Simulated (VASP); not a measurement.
# ZrCu (Pm-3m) in VASP: further runs, part 2 of 2

VASP 6.6.1.

## 4. Relaxation of cell and atoms, r2SCAN, target pressure 20 GPa, at which the enthalpy is minimised

Input file POSCAR:

```
ZrCu
1.0
    3.2526640000      0.0000000000      0.0000000000
    0.0000000000      3.2526640000      0.0000000000
    0.0000000000      0.0000000000      3.2526640000
Zr Cu
1 1
Direct
    0.5000000000      0.5000000000      0.5000000000
    0.0000000000      0.0000000000      0.0000000000
```

Input file INCAR.step1:

```
SYSTEM = ZrCu
ALGO     = Normal         ! electronic algorithm
EDIFF    = 1E-4           ! SCF threshold, eV
ENCUT    = 600            ! plane-wave cutoff, eV
GGA      = PE             ! functional
ISMEAR   = -1             ! smearing method
LASPH    = .True.         ! aspherical terms in the spheres
LCHARG   = .False.        ! write CHGCAR
LREAL    = .False.        ! projectors in reciprocal space
LWAVE    = .True.         ! write WAVECAR
NELM     = 60             ! most SCF steps
PREC     = Accurate       ! precision mode
SIGMA    = 0.1            ! smearing width, eV
```

Input file INCAR.step2:

```
SYSTEM = ZrCu
ALGO     = Normal         ! electronic algorithm
EDIFF    = 1E-6           ! SCF threshold, eV
EDIFFG   = -0.005         ! ionic threshold
ENCUT    = 600            ! plane-wave cutoff, eV
IBRION   = 2              ! ionic algorithm
ISIF     = 3              ! what is computed and relaxed
ISMEAR   = -1             ! smearing method
ISTART   = 1            
LASPH    = .True.         ! aspherical terms in the spheres
LCHARG   = .False.        ! write CHGCAR
LMIXTAU  = .True.       
LREAL    = .False.        ! projectors in reciprocal space
LWAVE    = .False.        ! write WAVECAR
METAGGA  = R2SCAN         ! meta-GGA
NELM     = 60             ! most SCF steps
NSW      = 100            ! ionic steps
PREC     = Accurate       ! precision mode
PSTRESS  = 200.0        
SIGMA    = 0.1            ! smearing width, eV
```

Input file KPOINTS:

```
k-points
0
Gamma
  10 10 10
  0 0 0
```

Run with:

```console
$ cat potpaw_PBE.64/Zr_sv/POTCAR potpaw_PBE.64/Cu/POTCAR > POTCAR
$ cp INCAR.step1 INCAR
$ mpirun -np 1 vasp_std > vasp.out
$ cp INCAR.step2 INCAR
$ mpirun -np 1 vasp_std > vasp.out
```

Run time: 25 min. Hardware: 1 thread of Intel Xeon 8259CL, shared host; peak memory 0.21 GiB.

Results (log left out):

```yaml
Free_energy: -33.5835 eV
Relaxed_volume: 15.25 Å³/atom
Relaxed_cell: a = 3.124 Å, b = 3.124 Å, c = 3.124 Å, α = 90.00°, β = 90.00°, γ = 90.00°
Space_group_after_relaxing_to_0.1_Å: Pm-3m (No. 221)
Energy_change_on_relaxing_the_run_minimises_the_enthalpy: +113.9 meV/atom
Ionic_steps: 11
Pressure_after_relaxing: 20.0 GPa
Band_gap_on_the_k_mesh: zero (an odd number of electrons rules out a gap without spin polarisation)
```

The path:
| step | energy change (eV) | largest force (eV/Å) | pressure (GPa) | volume (Å³) |
| --- | --- | --- | --- | --- |
| 1 | 0.0000 | 0.0000 | 0.44 | 34.41 |
| 2 | 1.7687 | 0.0000 | 77.69 | 24.98 |
| 3 | 0.2007 | 0.0000 | 18.58 | 30.72 |
| 4 | 0.2222 | 0.0000 | 19.74 | 30.54 |
| 5 | 0.2315 | 0.0000 | 20.23 | 30.47 |
| 6 | 0.2208 | 0.0000 | 19.61 | 30.55 |
| 7 | 0.2274 | 0.0000 | 19.82 | 30.50 |
| 8 | 0.2292 | 0.0000 | 20.06 | 30.49 |
| 9 | 0.2288 | 0.0000 | 20.07 | 30.49 |
| 10 | 0.2281 | 0.0000 | 20.07 | 30.49 |
| 11 | 0.2278 | 0.0000 | 20.02 | 30.50 |

Final structure:
```cif
data_structure
_symmetry_space_group_name_H-M 'P 1'
_symmetry_Int_Tables_number 1
_cell_length_a 3.1243
_cell_length_b 3.1243
_cell_length_c 3.1243
_cell_angle_alpha 90.000
_cell_angle_beta 90.000
_cell_angle_gamma 90.000
_cell_volume 30.50
loop_
_atom_site_label
_atom_site_type_symbol
_atom_site_fract_x
_atom_site_fract_y
_atom_site_fract_z
_atom_site_occupancy
Zr1 Zr 0.50000 0.50000 0.50000 1
Cu1 Cu 0.00000 0.00000 0.00000 1
```

Levels at points of the mesh, in eV from the Fermi level:
```tsv
k point	band 8	band 9	band 10	band 11	band 12	band 13	band 14	band 15
(0.00, 0.00, 0.00)	-3.54	-3.54	-3.54	-0.13	-0.13	4.86	4.86	4.86
(0.50, 0.00, 0.00)	-3.59	-3.59	-3.38	-2.12	-0.83	1.22	1.22	4.69
(0.50, 0.50, 0.00)	-4.07	-3.06	-2.39	0.65	0.73	0.73	3.37	3.37
(0.50, 0.50, 0.50)	-3.05	-3.05	-3.05	-3.04	-3.04	3.28	6.47	6.47
```

Caveat: the cell is relaxed towards a set pressure, so the run minimises the enthalpy, not the energy; the PAW data sets were made with another functional, which shifts forces and pressure a little.

## 5. Relaxation of cell and atoms, r2SCAN, target pressure 30 GPa, at which the enthalpy is minimised

POSCAR is that of step 4.

Input file INCAR.step1:

```
ALGO     = Normal         # electronic algorithm
EDIFF    = 1E-4           # SCF threshold, eV
ENCUT    = 600            # plane-wave cutoff, eV
GGA      = PE             # functional
ISMEAR   = -1             # smearing method
LASPH    = True           # aspherical terms in the spheres
LCHARG   = False          # write CHGCAR
LREAL    = False          # projectors in reciprocal space
LWAVE    = True           # write WAVECAR
NELM     = 100            # most SCF steps
PREC     = Accurate       # precision mode
SIGMA    = 0.1            # smearing width, eV
```

Input file INCAR.step2:

```
ALGO     = Normal         # electronic algorithm
EDIFF    = 1E-6           # SCF threshold, eV
EDIFFG   = -0.005         # ionic threshold
ENCUT    = 600            # plane-wave cutoff, eV
IBRION   = 2              # ionic algorithm
ISIF     = 3              # what is computed and relaxed
ISMEAR   = -1             # smearing method
ISTART   = 1            
LASPH    = True           # aspherical terms in the spheres
LCHARG   = False          # write CHGCAR
LMIXTAU  = True         
LREAL    = False          # projectors in reciprocal space
LWAVE    = False          # write WAVECAR
METAGGA  = R2SCAN         # meta-GGA
NELM     = 100            # most SCF steps
NSW      = 100            # ionic steps
PREC     = Accurate       # precision mode
PSTRESS  = 300.0        
SIGMA    = 0.1            # smearing width, eV
```

Input file KPOINTS:

```
k-points
0
Gamma
  10 10 10
```

Potentials or basis: VASP PAW PBE potentials, release 64 (Zr_sv, Cu).

Run with:

```console
$ cat potpaw_PBE.64/Zr_sv/POTCAR potpaw_PBE.64/Cu/POTCAR > POTCAR
$ cp INCAR.step1 INCAR
$ mpirun -np 1 vasp_std > vasp.out
$ cp INCAR.step2 INCAR
$ mpirun -np 1 vasp_std > vasp.out
```

OUTCAR:

```text
EDIFF = 1E-6
   EDIFFG = -0.005
   ENCUT = 600
   IBRION = 2
   ISIF = 3
   ISMEAR = -1
   ISTART = 1
   LASPH = True
   LREAL = False
   METAGGA = R2SCAN
   NELM = 100
   NSW = 100
   PREC = Accurate
   PSTRESS = 300.0

 ion  position               nearest neighbor table
   1  0.500  0.500  0.500-   2 2.82   2 2.82   2 2.82   2 2.82   2 2.82   2 2.82   2 2.82   2 2.82

   2  0.000  0.000  0.000-   1 2.82   1 2.82   1 2.82   1 2.82   1 2.82   1 2.82   1 2.82   1 2.82

  LATTYP: Found a simple cubic cell.
 ALAT       =     3.2526640000

  Lattice vectors:

 A1 = (   3.2526640000,   0.0000000000,   0.0000000000)
 A2 = (   0.0000000000,   3.2526640000,   0.0000000000)
 A3 = (   0.0000000000,   0.0000000000,   3.2526640000)

Analysis of symmetry for initial positions (statically):
=====================================================================
 Subroutine PRICEL returns:
 Original cell was already a primitive cell.

 Routine SETGRP: Setting up the symmetry group for a
 simple cubic supercell.

 Subroutine GETGRP returns: Found 48 space group operations
 (whereof 48 operations were pure point group operations)
 out of a pool of 48 trial point group operations.

The static configuration has the point symmetry O_h .

Analysis of symmetry for dynamics (positions and initial velocities):
=====================================================================
 Subroutine PRICEL returns:
 Original cell was already a primitive cell.

 Routine SETGRP: Setting up the symmetry group for a
 simple cubic supercell.

 Subroutine GETGRP returns: Found 48 space group operations
 (whereof 48 operations were pure point group operations)
 out of a pool of 48 trial point group operations.

The dynamic configuration has the point symmetry O_h .

 Subroutine INISYM returns: Found 48 space group operations
 (whereof 48 operations are pure point group operations),
 and found     1 'primitive' translations

----------------------------------------------------------------------------------------

                                     Primitive cell

  volume of cell :      34.4126

  direct lattice vectors                    reciprocal lattice vectors
     3.252664000  0.000000000  0.000000000     0.307440301  0.000000000  0.000000000
     0.000000000  3.252664000  0.000000000     0.000000000  0.307440301  0.000000000
     0.000000000  0.000000000  3.252664000     0.000000000  0.000000000  0.307440301

  length of vectors
     3.252664000  3.252664000  3.252664000     0.307440301  0.307440301  0.307440301

  position of ions in fractional coordinates (direct lattice)
     0.500000000  0.500000000  0.500000000
     0.000000000  0.000000000  0.000000000

  ion indices of the primitive-cell ions
   primitive index   ion index
                 1           1
                 2           2

----------------------------------------------------------------------------------------

 KPOINTS: k-points

Automatic generation of k-mesh.
 Grid dimensions read from file:
 generate k-points for:   10   10   10

 Generating k-lattice:

  Cartesian coordinates                     Fractional coordinates (reciprocal lattice)
     0.030744030  0.000000000  0.000000000     0.100000000  0.000000000  0.000000000
     0.000000000  0.030744030  0.000000000     0.000000000  0.100000000  0.000000000
     0.000000000  0.000000000  0.030744030     0.000000000  0.000000000  0.100000000

  Length of vectors
     0.030744030  0.030744030  0.030744030

  Shift w.r.t. Gamma in fractional coordinates (k-lattice)
     0.000000000  0.000000000  0.000000000

 Subroutine IBZKPT returns following result:
 ===========================================

 Found     56 irreducible k-points:

 Following reciprocal coordinates:
            Coordinates               Weight
  0.000000  0.000000  0.000000      1.000000
  0.100000  0.000000  0.000000      6.000000
  0.200000  0.000000  0.000000      6.000000
  0.300000  0.000000  0.000000      6.000000
  0.400000  0.000000  0.000000      6.000000
  0.500000  0.000000  0.000000      3.000000
[... 16 lines left out ...]
  0.200000  0.100000  0.100000     24.000000
  0.300000  0.100000  0.100000     24.000000
 [... further k-points ...]
   k-points           NKPTS =     56   k-points in BZ     NKDIM =     56   number of bands    NBANDS=     15
   number of dos      NEDOS =    301   number of ions     NIONS =      2
   total plane-waves  NPLWV =  21952
   dimension x,y,z NGX =    28 NGY =   28 NGZ =   28
   dimension x,y,z NGXF=    56 NGYF=   56 NGZF=   56
   ions per type =               1   1
   NGX,Y,Z   is equivalent  to a cutoff of  14.31, 14.31, 14.31 a.u.
   NGXF,Y,Z  is equivalent  to a cutoff of  28.62, 28.62, 28.62 a.u.
 SYSTEM =  unknown system
   PREC   = accura    normal or accurate (medium, high low for compatibility)
   ISTART =      1    job   : 0-new  1-cont  2-samecut
   ICHARG =      0    charge: 1-file 2-atom 10-const
   ISPIN  =      1    spin polarized calculation?
   LNONCOLLINEAR =      F non collinear calculations
   LSORBIT =      F    spin-orbit coupling
   LASPH  =      T    aspherical Exc in radial PAW
   ENCUT  =  600.0 eV  44.10 Ry    6.64 a.u.   6.50  6.50  6.50*2*pi/ulx,y,z
   NELM   =    100;   NELMIN=  2; NELMDL=  0     # of ELM steps
   EDIFF  = 0.1E-05   stopping-criterion for ELM
   LREAL  =      F    real-space projection
   EDIFFG = -.5E-02   stopping-criterion for IOM
   NSW    =    100    number of steps for IOM
   IBRION =      2    ionic relax: 0-MD 1-quasi-New 2-CG
   NFREE  =      1    steps in history (QN), initial steepest desc. (CG)
   ISIF   =      3    stress and relaxation
   ISYM   =      2    0-nonsym 1-usesym 2-fastsym
   POTIM  = 0.5000    time-step for ionic-motion
   TEBEG  =    0.0;   TEEND  =   0.0 temperature during run
   PSTRESS=  300.0 pullay stress
   NELECT =      23.0000    total number of electrons
   NUPDOWN=      -1.0000    fix difference up-down
   EMIN   =  10.00;   EMAX   =-10.00  energy-range for DOS
   EFERMI =   0.00;   METHOD = LEGACY
   ISMEAR =    -1;   SIGMA  =   0.10  broadening in eV -4-tet -1-fermi 0-gaus
   EFERMI_NEDOS =   21; number of points for ismear=-14 and -15
   IALGO  =     38    algorithm
   IMIX   =      4    mixing-type and parameters
     AMIX     =   0.40;   BMIX     =  1.00
     AMIX_MAG =   1.60;   BMIX_MAG =  1.00
  volume/ion in A,a.u.               =      17.21       116.11
  Fermi-wavevector in a.u.,A,eV,Ry     =   1.431347  2.704853 27.874990  2.048754
  Thomas-Fermi vector in A             =   2.551093
   LORBIT       =      0    0 simple, 1 ext, 2 COOP (PROOUT), +10 PAW based schemes
   METAGGA = R2SCAN    functional components
   LHFCALC =     F    Hartree Fock is set to
   AEXX    =    0.0000 exact exchange contribution
   IVDW    =     0    specifies the selected vdW correction
   LEPSILON=     F    determine dielectric tensor
   LRPA    =     F    only Hartree local field effects (RPA)
 conjugate gradient relaxation of ions
 non-spin polarized calculation
  energy-cutoff  :      600.00
  volume of cell :       34.41
 maximum number of plane-waves:      1189
 NGX is ok and might be reduce to    28
   NGX = 13   NGY = 13   NGZ = 13

--------------------------------------- Ionic step        1  -------------------------------------------

 number of electron      23.0000015 magnetization

 Free energy of the ion-electron system (eV)
  ---------------------------------------------------
  ext. energy  EPLUGINS =         0.00000000
  ---------------------------------------------------
  free energy    TOTEN  =       -33.81127256 eV

  energy without entropy =      -33.73034252  energy(sigma->0) =      -33.77080754

 E-fermi :   8.7298     XC(G=0): -12.7241

 val. band max:        8.7175458474   @ k =   0.5000   0.2000   0.2000
 cond. band min:       8.7693266629   @ k =   0.4000   0.2000   0.2000
 fundamental gap:      0.0517808155
 Fermi energy:         8.7297818982

 k-point     1 :       0.0000    0.0000    0.0000
  band No.  band energies     occupation
      1     -41.8550      2.00000
      2     -18.9635      2.00000
      3     -18.9635      2.00000
      4     -18.9635      2.00000
      5       1.0960      2.00000
      6       4.3688      2.00000
      7       4.3688      2.00000
      8       5.5642      2.00000
      9       5.5642      2.00000
     10       5.5642      2.00000
     11       8.6315      1.45528
     12       8.6315      1.45528
     13      12.9725      0.00000
     14      12.9725      0.00000
     15      12.9725      0.00000
[... 563 lines left out ...]
  enthalpy is  TOTEN    =       -27.9165961372 eV   P V=        5.4828786616

--------------------------------------- Ionic step        5  -------------------------------------------

 number of electron      23.0000014 magnetization

 Free energy of the ion-electron system (eV)
  ---------------------------------------------------
  ext. energy  EPLUGINS =         0.00000000
  ---------------------------------------------------
  free energy    TOTEN  =       -33.37182335 eV

  energy without entropy =      -33.30587794  energy(sigma->0) =      -33.33885064

 E-fermi :  10.8274     XC(G=0): -13.6855

 val. band max:       10.8256455244   @ k =   0.2000   0.1000   0.0000
 cond. band min:      10.8276255332   @ k =   0.4000   0.2000   0.0000
 fundamental gap:      0.0019800088
 Fermi energy:        10.8274064830

 k-point     1 :       0.0000    0.0000    0.0000
  band No.  band energies     occupation
      1     -39.3426      2.00000
      2     -16.3714      2.00000
      3     -16.3714      2.00000
      4     -16.3714      2.00000
      5       2.5454      2.00000
      6       5.5364      2.00000
      7       5.5364      2.00000
      8       7.1363      2.00000
      9       7.1363      2.00000
     10       7.1363      2.00000
     11      10.6877      1.60342
     12      10.6877      1.60342
     13      15.9302      0.00000
     14      15.9302      0.00000
     15      15.9302      0.00000
[... 443 lines left out ...]
  FREE ENERGIE OF THE ION-ELECTRON SYSTEM (eV)
  ---------------------------------------------------
  free  energy   TOTEN  =       -33.3718233456 eV

  energy  without entropy=      -33.3058779391  energy(sigma->0) =      -33.33885064

  enthalpy is  TOTEN    =       -27.9171715721 eV   P V=        5.4546517735

 reached required accuracy - stopping structural energy minimisation
```

Run time: 17 min. Hardware: 1 thread of Intel Xeon 8259CL, shared host; peak memory 0.21 GiB.

What came out:

```
Free energy                                                : -33.3718 eV
Relaxed volume                                             : 14.57 Å³/atom
Relaxed cell                                               : a = 3.077 Å, b = 3.077 Å, c = 3.077 Å, α = 90.00°, β = 90.00°, γ = 90.00°
Space group after relaxing (to 0.1 Å)                      : Pm-3m (No. 221)
Energy change on relaxing (the run minimises the enthalpy) : +219.7 meV/atom
Ionic steps                                                : 5
Pressure after relaxing                                    : 30.0 GPa
Band gap on the k mesh                                     : zero (an odd number of electrons rules out a gap without spin polarisation)
```

The path:
```
step  energy change (eV)  largest force (eV/Å)  pressure (GPa)  volume (Å³)
   1              0.0000                0.0000            0.44        34.41
   2              4.7902                0.0000          170.59        20.90
   3              0.3423                0.0000           25.68        29.69
   4              0.4118                0.0000           28.81        29.28
   5              0.4394                0.0000           30.04        29.13
```

Final structure:
```
Zr Cu
1.0
     3.07694    0.00000    0.00000
     0.00000    3.07694    0.00000
     0.00000    0.00000    3.07694
Zr Cu
1 1
Direct
  0.50000 0.50000 0.50000
  0.00000 0.00000 0.00000
```

Levels at points of the mesh, in eV from the Fermi level:
| k point | band 9 | band 10 | band 11 | band 12 | band 13 | band 14 | band 15 |
| --- | --- | --- | --- | --- | --- | --- | --- |
| (0.00, 0.00, 0.00) | -3.69 | -3.69 | -0.14 | -0.14 | 5.10 | 5.10 | 5.10 |
| (0.50, 0.00, 0.00) | -3.73 | -3.52 | -2.11 | -0.94 | 1.23 | 1.23 | 4.91 |
| (0.50, 0.50, 0.00) | -3.18 | -2.46 | 0.70 | 0.85 | 0.85 | 3.52 | 3.52 |
| (0.50, 0.50, 0.50) | -3.26 | -3.26 | -3.16 | -3.16 | 3.45 | 6.83 | 6.83 |

Caveat: the cell is relaxed towards a set pressure, so the run minimises the enthalpy, not the energy; the volume moved by over 15 % at a fixed basis, so the end points are rough; the PAW data sets were made with another functional, which shifts forces and pressure a little.

## 6. The runs side by side

```tsv
cell	gap on the mesh (eV)	pressure (GPa)
relaxed	none	0.0
relaxed to 10 GPa	none	10.0
relaxed to 20 GPa	none	20.0
relaxed to 30 GPa	none	30.0
```

Alike in all rows: task relaxation of cell and atoms; level r2SCAN; potentials or basis VASP PAW PBE potentials, release 64 (Zr_sv, Cu); no spin polarisation; k mesh 10 × 10 × 10; cutoff (eV) 600; smearing fermi-dirac 0.1 eV.

Caveats: the PAW data sets were made with another functional, which shifts forces and pressure a little; the cell is relaxed towards a set pressure, so the run minimises the enthalpy, not the energy (at least some runs); the volume moved by over 15 % at a fixed basis, so the end points are rough (at least some runs).

Absolute energies hang on the potentials; compare differences alone.

The gap in the log of VASP goes by the Fermi energy; the results here count the filled bands.